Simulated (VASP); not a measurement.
# B4C with r2SCAN: from relaxation to properties

Wanted: the relaxed cell of B4C and its properties. The steps: relaxing cell and atoms (r2SCAN), density, ELF and potential (r2SCAN), bands along the symmetry lines (r2SCAN), total and projected DOS (r2SCAN), volume scan with r2SCAN, fit for r2SCAN and independent-particle dielectric function (r2SCAN). Left out of this account: 1 further run (relaxation: it shows nothing beyond the runs told). The start is a computed cell from the Materials Project.

Calculated with VASP 6.6.1; r2SCAN; plane waves and PAW (B, C).

### 1. The structure

Before any relaxation, the start is as follows. It takes space group R-3m (No. 166, trigonal). Conventional cell: a = 5.634 Å, b = 5.634 Å, c = 12.077 Å, α = 90.00°, β = 90.00°, γ = 120.00°. B has 1 C at 1.66 Å and 5 B at 1.75 to 1.79 Å nearest. Nearest to B lie 6 B at 1.71 to 1.83 Å. Nearest to C lie 1 C at 1.33 Å and 3 B at 1.66 Å. C has 2 C at 1.33 Å nearest. Farther neighbours are not listed.

Coordinates:

```cif
data_structure
_symmetry_space_group_name_H-M 'R-3m:H'
_symmetry_Int_Tables_number 166
_cell_length_a 5.6335
_cell_length_b 5.6335
_cell_length_c 12.0774
_cell_angle_alpha 90.000
_cell_angle_beta 90.000
_cell_angle_gamma 120.000
_cell_volume 331.94
loop_
_atom_site_label
_atom_site_type_symbol
_atom_site_symmetry_multiplicity
_atom_site_Wyckoff_symbol
_atom_site_fract_x
_atom_site_fract_y
_atom_site_fract_z
_atom_site_occupancy
B1 B 18 h 0.00145 0.50073 0.30717 1
B2 B 18 h 0.11736 0.55868 0.55275 1
C1 C 6 c 0.33333 0.66667 0.27653 1
C2 C 3 b 0.33333 0.66667 0.16667 1
```

### 2. Relaxing cell and atoms (r2SCAN)

Properties are meant for the cell that this level of theory prefers, so cell and atoms are relaxed first (ISIF = 3) until forces and stress are small; EDIFFG sets the threshold. r2SCAN adds the kinetic-energy density, costs more than a GGA and is run with LASPH.

INCAR

```
SYSTEM = B4C
PREC = Accurate
ENCUT = 520
EDIFF = 1E-06
NELM = 100
ISMEAR = 0
SIGMA = 0.05
LREAL = .FALSE.
ALGO = Normal
METAGGA = R2SCAN
LASPH = .TRUE.
NBANDS = 39
LORBIT = 11
LWAVE = .FALSE.
LCHARG = .FALSE.
KPAR = 8
IBRION = 2
NSW = 60
ISIF = 3
EDIFFG = -0.01
```

POSCAR

```
B4C
1.0
    2.8167559445      1.6262548028      4.0258165900
   -2.8167559445      1.6262548028      4.0258165900
    0.0000000000     -3.2525096056      4.0258165900
B C
12 3
Direct
    0.3086196500      0.8064413700      0.8064413700
    0.8064413700      0.8064413700      0.3086196500
    0.8064413700      0.3086196500      0.8064413700
    0.6913803500      0.1935586300      0.1935586300
    0.1935586300      0.1935586300      0.6913803500
    0.1935586300      0.6913803500      0.1935586300
    0.6701169700      0.9940712800      0.9940712800
    0.9940712800      0.9940712800      0.6701169700
    0.9940712800      0.6701169700      0.9940712800
    0.3298830300      0.0059287200      0.0059287200
    0.0059287200      0.0059287200      0.3298830300
    0.0059287200      0.3298830300      0.0059287200
    0.6098643500      0.6098643500      0.6098643500
    0.3901356500      0.3901356500      0.3901356500
    0.5000000000      0.5000000000      0.5000000000
```

KPOINTS

```
Automatic mesh
0
Gamma
4 4 4
0 0 0
```

The projector-augmented-wave data sets are B and C (PBE family, release 64).

Launch:

```
mpirun -np 8 vasp_std
```

Log:

```text
[banner, memory and clock lines left out]
running    8 mpi-ranks, on    1 nodes
 distrk:  each k-point on    1 cores,    8 groups
 distr:  one band on    1 cores,    1 groups

 POSCAR found type information on POSCAR B C
 POSCAR found :  2 types and      15 ions
|                                                                             |
|           W    W    AA    RRRRR   N    N  II  N    N   GGGG   !!!           |
|           W    W   A  A   R    R  NN   N  II  NN   N  G    G  !!!           |
|           W    W  A    A  R    R  N N  N  II  N N  N  G       !!!           |
|           W WW W  AAAAAA  RRRRR   N  N N  II  N  N N  G  GGG   !            |
|           WW  WW  A    A  R   R   N   NN  II  N   NN  G    G                |
|           W    W  A    A  R    R  N    N  II  N    N   GGGG   !!!           |
|                                                                             |
|     For optimal performance we recommend to set                             |
|       NCORE = 2 up to number-of-cores-per-socket                            |
|     NCORE specifies how many cores store one orbital (NPAR=cpu/NCORE).      |
|     This setting can greatly improve the performance of VASP for DFT.       |
|     The default, NCORE=1 might be grossly inefficient on modern             |
|     multi-core architectures or massively parallel machines. Do your        |
|     Unfortunately you need to use the default for GW and RPA                |
|     calculations (for HF NCORE is supported but not extensively tested      |
|     yet).                                                                   |
|                                                                             |

|                                                                             |
|               ----> ADVICE to this user running VASP <----                  |
|                                                                             |
|     You enforced a specific xc type in the INCAR file but a different       |
|     [... a line on the potential file left out ...]
|     I HOPE YOU KNOW WHAT YOU ARE DOING!                                     |
|                                                                             |

 LDA part: xc-table for (None), standard interpolation
 POSCAR, INCAR and KPOINTS ok, starting setup
 FFT: planning ... GRIDC
 FFT: planning ... GRID_SOFT
 FFT: planning ... GRID
 WAVECAR not read
 entering main loop
       N       E                     dE             d eps       ncg     rms          rms(c)
DAV:   1     0.102763913077E+03    0.10276E+03   -0.22905E+04  1014   0.117E+03
DAV:   2    -0.122864587293E+03   -0.22563E+03   -0.21000E+03  1310   0.240E+02
DAV:   3    -0.132776068063E+03   -0.99115E+01   -0.98076E+01  1332   0.443E+01
DAV:   4    -0.132886637399E+03   -0.11057E+00   -0.11038E+00  1300   0.507E+00
DAV:   5    -0.132888443567E+03   -0.18062E-02   -0.18057E-02  1272   0.630E-01    0.142E+01
DAV:   6    -0.119347286295E+03    0.13541E+02   -0.49216E+00  1287   0.118E+01    0.835E+00
DAV:   7    -0.118728026328E+03    0.61926E+00   -0.22518E+00  1206   0.681E+00    0.328E+00
DAV:   8    -0.118689641340E+03    0.38385E-01   -0.26051E-01  1253   0.251E+00    0.968E-01
DAV:   9    -0.118689742325E+03   -0.10099E-03   -0.22387E-02  1260   0.760E-01    0.244E-01
DAV:  10    -0.118690094724E+03   -0.35240E-03   -0.20487E-03  1228   0.229E-01    0.837E-02
DAV:  11    -0.118690171624E+03   -0.76901E-04   -0.25472E-04  1300   0.889E-02    0.224E-02
DAV:  12    -0.118690173260E+03   -0.16354E-05   -0.29229E-05  1213   0.289E-02    0.978E-03
DAV:  13    -0.118690173442E+03   -0.18182E-06   -0.64694E-06  1308   0.162E-02
   1 F= -.11869017E+03 E0= -.11869017E+03  d E =-.118690E+03
 curvature:   0.00 expect dE= 0.000E+00 dE for cont linesearch  0.000E+00
 trial: gam= 0.00000 g(F)=  0.363E-03 g(S)=  0.285E-04 ort = 0.000E+00 (trialstep = 0.100E+01)
 search vector abs. value=  0.391E-03
 bond charge predicted
       N       E                     dE             d eps       ncg     rms          rms(c)
DAV:   1    -0.118690234539E+03   -0.61279E-04   -0.19963E-02  1170   0.647E-01    0.422E-02
DAV:   2    -0.118690233028E+03    0.15111E-05   -0.44636E-04  1236   0.107E-01    0.225E-02
DAV:   3    -0.118690219591E+03    0.13437E-04   -0.41373E-05  1271   0.328E-02    0.668E-03
DAV:   4    -0.118690219261E+03    0.33008E-06   -0.61369E-06  1204   0.117E-02
   2 F= -.11869022E+03 E0= -.11869022E+03  d E =-.458189E-04
 trial-energy change:   -0.000046  1 .order   -0.000050   -0.000391    0.000292
 step:   0.5729(harm=  0.5729)  dis= 0.00059  next Energy=  -118.690286 (dE=-0.112E-03)
 bond charge predicted
       N       E                     dE             d eps       ncg     rms          rms(c)
DAV:   1    -0.118690284406E+03   -0.64815E-04   -0.36751E-03  1156   0.278E-01    0.176E-02
DAV:   2    -0.118690284345E+03    0.61051E-07   -0.83276E-05  1229   0.463E-02    0.929E-03
DAV:   3    -0.118690282591E+03    0.17536E-05   -0.76934E-06  1263   0.141E-02    0.259E-03
DAV:   4    -0.118690282839E+03   -0.24747E-06   -0.11061E-06   877   0.496E-03
   3 F= -.11869028E+03 E0= -.11869028E+03  d E =-.109397E-03
 curvature:  -0.29 expect dE=-0.134E-04 dE for cont linesearch -0.297E-08
 trial: gam= 0.12499 g(F)=  0.395E-04 g(S)=  0.739E-05 ort =-0.201E-05 (trialstep = 0.915E+00)
 search vector abs. value=  0.525E-04
 reached required accuracy - stopping structural energy minimisation
```

It took 3.6 min on 8 MPI ranks of AMD EPYC 7R43, shared host; peak memory 2 GiB.

Lines that name or quote the potential files are left out of all logs, and their timing lines are given in words.

Parts of OUTCAR (step 2):

```text
ion  position               nearest neighbor table
   1  0.309  0.806  0.806-  13 1.66   5 1.75   6 1.75   8 1.78   9 1.78  10 1.79
   2  0.806  0.806  0.309-  13 1.66   6 1.75   4 1.75   9 1.78   7 1.78  11 1.79
   3  0.806  0.309  0.806-  13 1.66   5 1.75   4 1.75   8 1.78   7 1.78  12 1.79
   4  0.691  0.194  0.194-  14 1.66   2 1.75   3 1.75  11 1.78  12 1.78   7 1.79
   5  0.194  0.194  0.691-  14 1.66   3 1.75   1 1.75  12 1.78  10 1.78   8 1.79
   6  0.194  0.691  0.194-  14 1.66   2 1.75   1 1.75  11 1.78  10 1.78   9 1.79
   7  0.670  0.994  0.994-  10 1.71   2 1.78   3 1.78   4 1.79   9 1.83   8 1.83
   8  0.994  0.994  0.670-  11 1.71   3 1.78   1 1.78   5 1.79   9 1.83   7 1.83
   9  0.994  0.670  0.994-  12 1.71   2 1.78   1 1.78   6 1.79   7 1.83   8 1.83
  10  0.330  0.006  0.006-   7 1.71   5 1.78   6 1.78   1 1.79  12 1.83  11 1.83
  11  0.006  0.006  0.330-   8 1.71   6 1.78   4 1.78   2 1.79  10 1.83  12 1.83
  12  0.006  0.330  0.006-   9 1.71   5 1.78   4 1.78   3 1.79  10 1.83  11 1.83
  13  0.610  0.610  0.610-  15 1.33   3 1.66   1 1.66   2 1.66
  14  0.390  0.390  0.390-  15 1.33   6 1.66   4 1.66   5 1.66
  15  0.500  0.500  0.500-  13 1.33  14 1.33

  LATTYP: Found a trigonal (rhomboedric) cell.
 ALAT       =     5.1755210318
 COS(alpha) =     0.4075928669

 Subroutine GETGRP returns: Found 12 space group operations
 (whereof 12 operations were pure point group operations)

The static configuration has the point symmetry D_3d.

 Found     13 irreducible k-points:

   k-points           NKPTS =     13   k-points in BZ     NKDIM =     13   number of bands    NBANDS=     39

   dimension x,y,z NGX =    40 NGY =   40 NGZ =   40
   dimension x,y,z NGXF=    80 NGYF=   80 NGZF=   80

   ENCUT  =  520.0 eV  38.22 Ry    6.18 a.u.   9.62  9.62  9.62*2*pi/ulx,y,z

   NELECT =      48.0000    total number of electrons

 k-points in reciprocal lattice and weights: Automatic mesh
   0.00000000  0.00000000  0.00000000       0.016
   0.25000000 -0.00000000  0.00000000       0.094
   0.50000000 -0.00000000  0.00000000       0.047
   0.25000000  0.25000000  0.00000000       0.094
   0.50000000  0.25000000  0.00000000       0.188
  -0.25000000  0.25000000  0.00000000       0.094
   0.50000000  0.50000000  0.00000000       0.047
   0.25000000  0.25000000  0.25000000       0.031
   0.50000000  0.25000000  0.25000000       0.094
  -0.25000000  0.25000000  0.25000000       0.094
   0.50000000  0.50000000  0.25000000       0.094
  -0.25000000  0.50000000  0.25000000       0.094
   0.50000000  0.50000000  0.50000000       0.016

 average (electrostatic) potential at core
       1 -27.8650       2 -27.8650       3 -27.8650       4 -27.8650       5 -27.8650
       6 -27.8650       7 -26.9419       8 -26.9419       9 -26.9419      10 -26.9419
      11 -26.9419      12 -26.9419      13 -51.3125      14 -51.3125      15 -54.1039

 E-fermi :   5.1278

 k-point     1 :       0.0000    0.0000    0.0000
  band No.  band energies     occupation
    ...
     20       3.0833      2.00000
     21       3.8754      2.00000
     22       3.8754      2.00000
     23       4.8053      2.00000
     24       4.8053      2.00000
     25       7.6707      0.00000
     26       7.6707      0.00000
     27      10.2811      0.00000
     28      11.1143      0.00000
     29      11.1143      0.00000
    ...

 k-point     2 :       0.2500   -0.0000    0.0000
  band No.  band energies     occupation
    ...
     20       2.9703      2.00000
     21       3.3467      2.00000
     22       3.7348      2.00000
     23       3.9389      2.00000
     24       4.8573      2.00000
     25       7.1388      0.00000
     26       7.7031      0.00000
     27      10.5777      0.00000
     28      11.0283      0.00000
     29      11.5754      0.00000
    ...

 k-point     3 :       0.5000   -0.0000    0.0000
  band No.  band energies     occupation
    ...
     20       2.1667      2.00000
     21       2.8080      2.00000
     22       2.9294      2.00000
     23       3.8596      2.00000
     24       4.8496      2.00000
     25       6.6859      0.00000
     26       7.4110      0.00000
     27       9.6076      0.00000
     28      10.6901      0.00000
     29      11.6904      0.00000
    ...

  Total        0.0275748      0.0275748      0.0278576      0.0000000      0.0000000      0.0000000
  in kB        0.3991621      0.3991621      0.4032567      0.0000000      0.0000000      0.0000000
  external PRESSURE =       0.4005270 kB  Pullay stress =       0.0000000 kB

  energy-cutoff  :      520.00
  volume of cell :      110.68
      direct lattice vectors                 reciprocal lattice vectors
     2.817049929  1.626424535  4.026183872     0.177490642  0.102474270  0.082791384
    -2.817049929  1.626424535  4.026183872    -0.177490642  0.102474270  0.082791384
    -0.000000000 -3.252849069  4.026183872     0.000000000 -0.204948540  0.082791384

 POSITION                                       TOTAL-FORCE (eV/Angst)
 -----------------------------------------------------------------------------------
     -1.40268     -0.80984      7.73579        -0.003185     -0.001839     -0.006351
     -0.00000      1.61967      7.73579         0.000000      0.003678     -0.006351
      1.40268     -0.80984      7.73579         0.003185     -0.001839     -0.006351
      1.40268      0.80984      4.34276         0.003185      0.001839      0.006351
     -0.00000     -1.61967      4.34276         0.000000     -0.003678      0.006351
     -1.40268      0.80984      4.34276        -0.003185      0.001839      0.006351
     -0.91208     -0.52659     10.70308        -0.004860     -0.002806     -0.006938
     -0.00000      1.05318     10.70308         0.000000      0.005612     -0.006938
      0.91208     -0.52659     10.70308         0.004860     -0.002806     -0.006938
      0.91208      0.52659      1.37547         0.004860      0.002806      0.006938
     -0.00000     -1.05318      1.37547         0.000000     -0.005612      0.006938
     -0.91208      0.52659      1.37547        -0.004860      0.002806      0.006938
     -0.00000      0.00000      7.36603         0.000000      0.000000     -0.002992
     -0.00000      0.00000      4.71252         0.000000      0.000000      0.002992
     -0.00000      0.00000      6.03928         0.000000      0.000000      0.000000
 -----------------------------------------------------------------------------------
    total drift:                                0.000000      0.000000      0.000000

  FREE ENERGIE OF THE ION-ELECTRON SYSTEM (eV)
  ---------------------------------------------------
  free  energy   TOTEN  =      -118.6902828386 eV

  energy  without entropy=     -118.6902828386  energy(sigma->0) =     -118.69028284

 reached required accuracy - stopping structural energy minimisation

 total charge
# of ion       s       p       d       tot
------------------------------------------
    1        0.691   1.368   0.000   2.059
    2        0.691   1.368   0.000   2.059
    3        0.691   1.368   0.000   2.059
    4        0.691   1.368   0.000   2.059
    5        0.691   1.368   0.000   2.059
    6        0.691   1.368   0.000   2.059
    7        0.702   1.349   0.000   2.051
    8        0.702   1.349   0.000   2.051
    9        0.702   1.349   0.000   2.051
   10        0.702   1.349   0.000   2.051
   11        0.702   1.349   0.000   2.051
   12        0.702   1.349   0.000   2.051
   13        0.872   1.789   0.000   2.661
   14        0.872   1.789   0.000   2.661
   15        0.986   1.541   0.000   2.527
--------------------------------------------------
tot         11.085  21.420   0.000  32.506

[... 3 further parts left out ...]
```

CONTCAR:

```
B4C
   1.00000000000000
     2.8170499288084017    1.6264245347195936    4.0261838723459658
    -2.8170499288084017    1.6264245347195936    4.0261838723459658
    -0.0000000000000000   -3.2528490694391872    4.0261838723459658
  B               C
    12     3
Direct
     0.3085079131874848    0.8064316762323326    0.8064316762323326
     0.8064316762323326    0.8064316762323326    0.3085079131874848
     0.8064316762323326    0.3085079131874848    0.8064316762323326
     0.6914920868125153    0.1935683237676674    0.1935683237676674
     0.1935683237676674    0.1935683237676674    0.6914920868125153
     0.1935683237676674    0.6914920868125153    0.1935683237676674
     0.6702753699975704    0.9940468588211347    0.9940468588211347
     0.9940468588211347    0.9940468588211347    0.6702753699975704
     0.9940468588211347    0.6702753699975704    0.9940468588211347
     0.3297246300024295    0.0059531411788652    0.0059531411788652
     0.0059531411788652    0.0059531411788652    0.3297246300024295
     0.0059531411788652    0.3297246300024295    0.0059531411788652
     0.6098436994779343    0.6098436994779343    0.6098436994779343
     0.3901563005220657    0.3901563005220657    0.3901563005220657
     0.5000000000000000    0.5000000000000000    0.5000000000000000
```

The gap is read on the k-mesh alone, so it is an upper bound where the band edges lie off the mesh. The PAW data sets were made with PBE, which is usual practice but a small mismatch for other functionals. The run keeps the 12 symmetry operations of its start, so it cannot find a distortion of lower symmetry.

Little changed from the start: no atom moved by 0.005 Å and no cell edge by 0.1 %.

A gap read on the k-mesh alone can miss the band edges.

Numbers from this step:

* electrons: 48
* bands: 39
* irreducible k-points: 13
* symmetry operations: 12
* free energy (TOTEN): -118.6903 eV
* Fermi energy: 5.128 eV
* pressure: 0.04005 GPa
* metallic: no
* valence top at k: 0.25, 0, 0
* conduction bottom at k: 0.5, 0, 0
* least direct gap at k: 0.5, 0, 0
* SCF cycles over all ionic steps: 21
* gap on the k-mesh: 1.829 eV
* least direct gap on the k-mesh: 1.836 eV

It ends with a largest force of 0.009 eV/Å and a pressure of 0.04 GPa.

(Continued in part 2 of 6.)

[Lines on the potential files, build, host, timing and source positions are cut from VASP's logs without a mark.]

[Logs are printed without paths, hosts, clocks, repeated set-up lines and the standing remarks that a program may print on its own settings, such as how far it seeks lower states.]

[Hosts, paths, dates, database ids (printed as entryN), source tags and the programs' standing remarks are cut or masked in the printed files.]

[A measured line is paired with the nearest computed mode of its activity, which favours agreement.]

[In band tables of VASP the shares of atoms and orbitals are scaled to a sum of 1 inside the atoms' spheres.]
